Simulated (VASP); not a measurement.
# RhSe2 (Pa-3) in VASP: relaxation of the atoms with r2SCAN

Aim: the relaxation of the atoms of RhSe2 with r2SCAN.

Program: VASP 6.6.1. These are calculated values, not measurements. Logs are shortened: lines on timing, memory, paths and dates and some standing lists are left out, and cuts for length are marked.

### Step 1. The cell of the first run

The structure is cubic, space group Pa-3 (No. 205). Conventional cell: a = 6.008 Å, b = 6.008 Å, c = 6.008 Å, α = 90.00°, β = 90.00°, γ = 90.00°. Within 3.3 Å of Rh (site symmetry -3) lie 6 Se at 2.49 Å. Se (site symmetry 3) has 3 Rh at 2.49 Å and 7 Se at 2.56 to 3.37 Å within 3.4 Å.

### Step 2. Relaxation of the atoms, r2SCAN

The input, POSCAR:

```
RhSe2
1.0
    6.0077316600      0.0000000000      0.0000000000
    0.0000000000      6.0077316600      0.0000000000
    0.0000000000      0.0000000000      6.0077316600
Rh Se
4 8
Direct
    0.0000000000      0.0000000000      0.0000000000
    0.5000000000      0.0000000000      0.5000000000
    0.5000000000      0.5000000000      0.0000000000
    0.0000000000      0.5000000000      0.5000000000
    0.3772071200      0.3772071200      0.3772071200
    0.1227928800      0.6227928800      0.8772071200
    0.8772071200      0.1227928800      0.6227928800
    0.6227928800      0.8772071200      0.1227928800
    0.6227928800      0.6227928800      0.6227928800
    0.8772071200      0.3772071200      0.1227928800
    0.1227928800      0.8772071200      0.3772071200
    0.3772071200      0.1227928800      0.8772071200
```

The input, INCAR.step1:

```
SYSTEM = RhSe2
ALGO = Normal
EDIFF = 1E-4
ENCUT = 520
GGA = PE
ISMEAR = -1
KPAR = 4
LASPH = .TRUE.
LCHARG = .FALSE.
LREAL = .FALSE.
LWAVE = .TRUE.
NELM = 60
PREC = Accurate
SIGMA = 0.1
```

The input, INCAR.step2:

```
SYSTEM = RhSe2
ALGO = Normal
EDIFF = 1E-6
EDIFFG = -0.01
ENCUT = 520
IBRION = 2
ISIF = 2
ISMEAR = -1
ISTART = 1
KPAR = 4
LASPH = .TRUE.
LCHARG = .FALSE.
LMIXTAU = .TRUE.
LREAL = .FALSE.
LWAVE = .FALSE.
METAGGA = R2SCAN
NELM = 60
NSW = 50
PREC = Accurate
SIGMA = 0.1
```

The input, KPOINTS:

```
k-points
0
G
  6 6 6
  0 0 0
```

Potentials or basis: VASP PAW PBE potentials, release 64 (Rh_pv, Se).

The run is started by

```bash
cat potpaw_PBE.64/Rh_pv/POTCAR potpaw_PBE.64/Se/POTCAR > POTCAR
cp INCAR.step1 INCAR
mpirun -np 4 vasp_std > vasp.out
cp INCAR.step2 INCAR
mpirun -np 4 vasp_std > vasp.out
```

OUTCAR:

```text
SYSTEM = RhSe2
   EDIFF = 1E-6
   EDIFFG = -0.01
   ENCUT = 520
   IBRION = 2
   ISIF = 2
   ISMEAR = -1
   ISTART = 1
   LASPH = .TRUE.
   LREAL = .FALSE.
   METAGGA = R2SCAN
   NELM = 60
   NSW = 50
   PREC = Accurate

 ion  position               nearest neighbor table
   1  0.000  0.000  0.000-   6 2.49   7 2.49   8 2.49  10 2.49  11 2.49  12 2.49
   2  0.500  0.000  0.500-   5 2.49   7 2.49   8 2.49   9 2.49  11 2.49  12 2.49
   3  0.500  0.500  0.000-   5 2.49   6 2.49   8 2.49   9 2.49  10 2.49  12 2.49
   4  0.000  0.500  0.500-   5 2.49   6 2.49   7 2.49   9 2.49  10 2.49  11 2.49
   5  0.377  0.377  0.377-   2 2.49   3 2.49   4 2.49   9 2.56
   6  0.123  0.623  0.877-   1 2.49   3 2.49   4 2.49  10 2.56
   7  0.877  0.123  0.623-   1 2.49   2 2.49   4 2.49  11 2.56
   8  0.623  0.877  0.123-   1 2.49   2 2.49   3 2.49  12 2.56
   9  0.623  0.623  0.623-   2 2.49   3 2.49   4 2.49   5 2.56
  10  0.877  0.377  0.123-   1 2.49   3 2.49   4 2.49   6 2.56
  11  0.123  0.877  0.377-   1 2.49   2 2.49   4 2.49   7 2.56
  12  0.377  0.123  0.877-   1 2.49   2 2.49   3 2.49   8 2.56

  LATTYP: Found a simple cubic cell.
 ALAT       =     6.0077316600

  Lattice vectors:

 A1 = (   6.0077316600,   0.0000000000,   0.0000000000)
 A2 = (   0.0000000000,   6.0077316600,   0.0000000000)
 A3 = (   0.0000000000,   0.0000000000,   6.0077316600)

Analysis of symmetry for initial positions (statically):
=====================================================================
 Subroutine PRICEL returns:
 Original cell was already a primitive cell.

 Routine SETGRP: Setting up the symmetry group for a
 simple cubic supercell.

 Subroutine GETGRP returns: Found 24 space group operations
 (whereof  6 operations were pure point group operations)
 out of a pool of 48 trial point group operations.

The static configuration has the point symmetry S_6 .
 The point group associated with its full space group is T_h .

Analysis of symmetry for dynamics (positions and initial velocities):
=====================================================================
 Subroutine PRICEL returns:
 Original cell was already a primitive cell.

 Routine SETGRP: Setting up the symmetry group for a
 simple cubic supercell.

 Subroutine GETGRP returns: Found 24 space group operations
 (whereof  6 operations were pure point group operations)
 out of a pool of 48 trial point group operations.

The dynamic configuration has the point symmetry S_6 .
 The point group associated with its full space group is T_h .

 Subroutine INISYM returns: Found 24 space group operations
 (whereof  6 operations are pure point group operations),
 and found     1 'primitive' translations

----------------------------------------------------------------------------------------

                                     Primitive cell

  volume of cell :     216.8361

  direct lattice vectors                    reciprocal lattice vectors
     6.007731660  0.000000000  0.000000000     0.166452175  0.000000000  0.000000000
     0.000000000  6.007731660  0.000000000     0.000000000  0.166452175  0.000000000
     0.000000000  0.000000000  6.007731660     0.000000000  0.000000000  0.166452175

  length of vectors
     6.007731660  6.007731660  6.007731660     0.166452175  0.166452175  0.166452175

  position of ions in fractional coordinates (direct lattice)
     0.000000000  0.000000000  0.000000000
     0.500000000  0.000000000  0.500000000
     0.500000000  0.500000000  0.000000000
     0.000000000  0.500000000  0.500000000
     0.377207120  0.377207120  0.377207120
     0.122792880  0.622792880  0.877207120
     0.877207120  0.122792880  0.622792880
     0.622792880  0.877207120  0.122792880
     0.622792880  0.622792880  0.622792880
     0.877207120  0.377207120  0.122792880
     0.122792880  0.877207120  0.377207120
     0.377207120  0.122792880  0.877207120

  ion indices of the primitive-cell ions
   primitive index   ion index
                 1           1
                 2           2
                 3           3
                 4           4
                 5           5
                 6           6
                 7           7
                 8           8
                 9           9
                10          10
                11          11
                12          12

----------------------------------------------------------------------------------------

 KPOINTS: k-points

Automatic generation of k-mesh.
 Grid dimensions read from file:
 generate k-points for:    6    6    6

 Generating k-lattice:

  Cartesian coordinates                     Fractional coordinates (reciprocal lattice)
     0.027742029  0.000000000  0.000000000     0.166666667  0.000000000  0.000000000
     0.000000000  0.027742029  0.000000000     0.000000000  0.166666667  0.000000000
     0.000000000  0.000000000  0.027742029     0.000000000  0.000000000  0.166666667

  Length of vectors
     0.027742029  0.027742029  0.027742029

  Shift w.r.t. Gamma in fractional coordinates (k-lattice)
     0.000000000  0.000000000  0.000000000

 Subroutine IBZKPT returns following result:
 ===========================================

 Found     24 irreducible k-points:

 Following reciprocal coordinates:
            Coordinates               Weight
  0.000000  0.000000  0.000000      1.000000
  0.166667  0.000000  0.000000      6.000000
  0.333333  0.000000  0.000000      6.000000
  0.500000  0.000000  0.000000      3.000000
  0.166667  0.166667  0.000000     12.000000
  0.333333  0.166667  0.000000     12.000000
[... 16 lines left out ...]
  0.500000  0.500000  0.333333      6.000000
  0.500000  0.500000  0.500000      1.000000
   k-points           NKPTS =     24   k-points in BZ     NKDIM =     24   number of bands    NBANDS=     64
   number of dos      NEDOS =    301   number of ions     NIONS =     12
   total plane-waves  NPLWV = 110592
   dimension x,y,z NGX =    48 NGY =   48 NGZ =   48
   dimension x,y,z NGXF=    96 NGYF=   96 NGZF=   96
   ions per type =               4   8
   NGX,Y,Z   is equivalent  to a cutoff of  13.28, 13.28, 13.28 a.u.
   NGXF,Y,Z  is equivalent  to a cutoff of  26.57, 26.57, 26.57 a.u.
 SYSTEM =  RhSe2
   PREC   = accura    normal or accurate (medium, high low for compatibility)
   ISTART =      1    job   : 0-new  1-cont  2-samecut
   ICHARG =      0    charge: 1-file 2-atom 10-const
   ISPIN  =      1    spin polarized calculation?
   LNONCOLLINEAR =      F non collinear calculations
   LSORBIT =      F    spin-orbit coupling
   LASPH  =      T    aspherical Exc in radial PAW
   ENCUT  =  520.0 eV  38.22 Ry    6.18 a.u.  11.17 11.17 11.17*2*pi/ulx,y,z
   NELM   =     60;   NELMIN=  2; NELMDL=  0     # of ELM steps
   EDIFF  = 0.1E-05   stopping-criterion for ELM
   LREAL  =      F    real-space projection
   EDIFFG = -.1E-01   stopping-criterion for IOM
   NSW    =     50    number of steps for IOM
   IBRION =      2    ionic relax: 0-MD 1-quasi-New 2-CG
   NFREE  =      1    steps in history (QN), initial steepest desc. (CG)
   ISIF   =      2    stress and relaxation
   ISYM   =      2    0-nonsym 1-usesym 2-fastsym
   POTIM  = 0.5000    time-step for ionic-motion
   TEBEG  =    0.0;   TEEND  =   0.0 temperature during run
   PSTRESS=    0.0 pullay stress
   NELECT =     108.0000    total number of electrons
   NUPDOWN=      -1.0000    fix difference up-down
   EMIN   =  10.00;   EMAX   =-10.00  energy-range for DOS
   EFERMI =   0.00;   METHOD = LEGACY
   ISMEAR =    -1;   SIGMA  =   0.10  broadening in eV -4-tet -1-fermi 0-gaus
   EFERMI_NEDOS =   21; number of points for ismear=-14 and -15
   IALGO  =     38    algorithm
   IMIX   =      4    mixing-type and parameters
     AMIX     =   0.40;   BMIX     =  1.00
     AMIX_MAG =   1.60;   BMIX_MAG =  1.00
  volume/ion in A,a.u.               =      18.07       121.94
  Fermi-wavevector in a.u.,A,eV,Ry     =   1.297694  2.452286 22.912335  1.684009
  Thomas-Fermi vector in A             =   2.429070
   LORBIT       =      0    0 simple, 1 ext, 2 COOP (PROOUT), +10 PAW based schemes
   METAGGA = R2SCAN    functional components
   LHFCALC =     F    Hartree Fock is set to
   AEXX    =    0.0000 exact exchange contribution
   IVDW    =     0    specifies the selected vdW correction
   LEPSILON=     F    determine dielectric tensor
   LRPA    =     F    only Hartree local field effects (RPA)
 conjugate gradient relaxation of ions
 non-spin polarized calculation
  energy-cutoff  :      520.00
  volume of cell :      216.84
 maximum number of plane-waves:      5904
 NGX is ok and might be reduce to    48
   NGX = 23   NGY = 23   NGZ = 23

--------------------------------------- Ionic step        1  -------------------------------------------

 number of electron     107.9999968 magnetization

 Free energy of the ion-electron system (eV)
  ---------------------------------------------------
  ext. energy  EPLUGINS =         0.00000000
  ---------------------------------------------------
  free energy    TOTEN  =      -216.59532489 eV

  energy without entropy =     -216.32926107  energy(sigma->0) =     -216.46229298

------------------------ aborting loop because EDIFF is reached ----------------------------------------

  FORCE on cell =-STRESS in cart. coord.  units (eV):
  Direction    XX          YY          ZZ          XY          YZ          ZX
  --------------------------------------------------------------------------------------
  -------------------------------------------------------------------------------------
  Total        3.9488824      3.9488824      3.9488824     -0.0000000     -0.0000000      0.0000000
  in kB       29.1778446     29.1778446     29.1778446     -0.0000000     -0.0000000      0.0000000
  external PRESSURE =      29.1778446 kB  Pullay stress =       0.0000000 kB
[... 123 lines left out ...]
  energy  without entropy=     -216.3288758075  energy(sigma->0) =     -216.46274627

--------------------------------------- Ionic step        4  -------------------------------------------

 number of electron     107.9999961 magnetization

 Free energy of the ion-electron system (eV)
  ---------------------------------------------------
  ext. energy  EPLUGINS =         0.00000000
  ---------------------------------------------------
  free energy    TOTEN  =      -216.59687121 eV

  energy without entropy =     -216.32737763  energy(sigma->0) =     -216.46212442

 E-fermi :   7.7351     XC(G=0): -11.9692

 val. band max:        7.7340554370   @ k =   0.3333   0.0000   0.0000
 cond. band min:       7.7408416872   @ k =  -0.1667   0.3333   0.0000
 fundamental gap:      0.0067862502
 Fermi energy:         7.7351177252

 k-point     1 :       0.0000    0.0000    0.0000
  band No.  band energies     occupation
      1     -40.8418      2.00000
      2     -40.8418      2.00000
      3     -40.8418      2.00000
      4     -40.8388      2.00000
      5     -40.8388      2.00000
      6     -40.8379      2.00000
[... 1636 lines left out ...]
  FREE ENERGIE OF THE ION-ELECTRON SYSTEM (eV)
  ---------------------------------------------------
  free  energy   TOTEN  =      -216.5968712070 eV

  energy  without entropy=     -216.3273776318  energy(sigma->0) =     -216.46212442

 reached required accuracy - stopping structural energy minimisation
```

Run time: 4.9 min. Hardware: 4 MPI ranks of Intel Xeon 6975P-C (Granite Rapids), shared host; peak memory 0.53 GiB.

What came out:

- Free energy: -216.5969 eV
- Energy gained by relaxing: 0.1 meV/atom
- Ionic steps: 4
- Pressure after relaxing: 2.8 GPa
- Largest force after relaxing: 0.008 eV/Å
- Band gap on the k mesh: zero (bands 54 and 55 overlap by 0.75 eV)

Forces in eV/Å, atoms in the order of the input:
```
Rh   0.000  0.000  0.000
Rh   0.000  0.000  0.000
Rh   0.000  0.000  0.000
Rh   0.000  0.000  0.000
Se   0.004  0.004  0.004
Se  -0.004 -0.004  0.004
Se   0.004 -0.004 -0.004
Se  -0.004  0.004 -0.004
Se  -0.004 -0.004 -0.004
Se   0.004  0.004 -0.004
Se  -0.004  0.004  0.004
Se   0.004 -0.004  0.004
```

The path:
| step | energy change (eV) | largest force (eV/Å) | pressure (GPa) |
| --- | --- | --- | --- |
| 1 | 0.0000 | 0.0470 | 2.92 |
| 2 | -0.0007 | 0.0325 | 2.84 |
| 3 | -0.0013 | 0.0201 | 2.82 |
| 4 | -0.0015 | 0.0077 | 2.77 |

Final structure:
```
CELL_PARAMETERS angstrom
6.00773 0.00000 0.00000
0.00000 6.00773 0.00000
0.00000 0.00000 6.00773
ATOMIC_POSITIONS crystal
Rh 0.00000 0.00000 0.00000
Rh 0.50000 0.00000 0.50000
Rh 0.50000 0.50000 0.00000
Rh 0.00000 0.50000 0.50000
Se 0.37627 0.37627 0.37627
Se 0.12373 0.62373 0.87627
Se 0.87627 0.12373 0.62373
Se 0.62373 0.87627 0.12373
Se 0.62373 0.62373 0.62373
Se 0.87627 0.37627 0.12373
Se 0.12373 0.87627 0.37627
Se 0.37627 0.12373 0.87627
```

Caveat: the PAW data sets were made with another functional, which shifts forces and pressure a little.
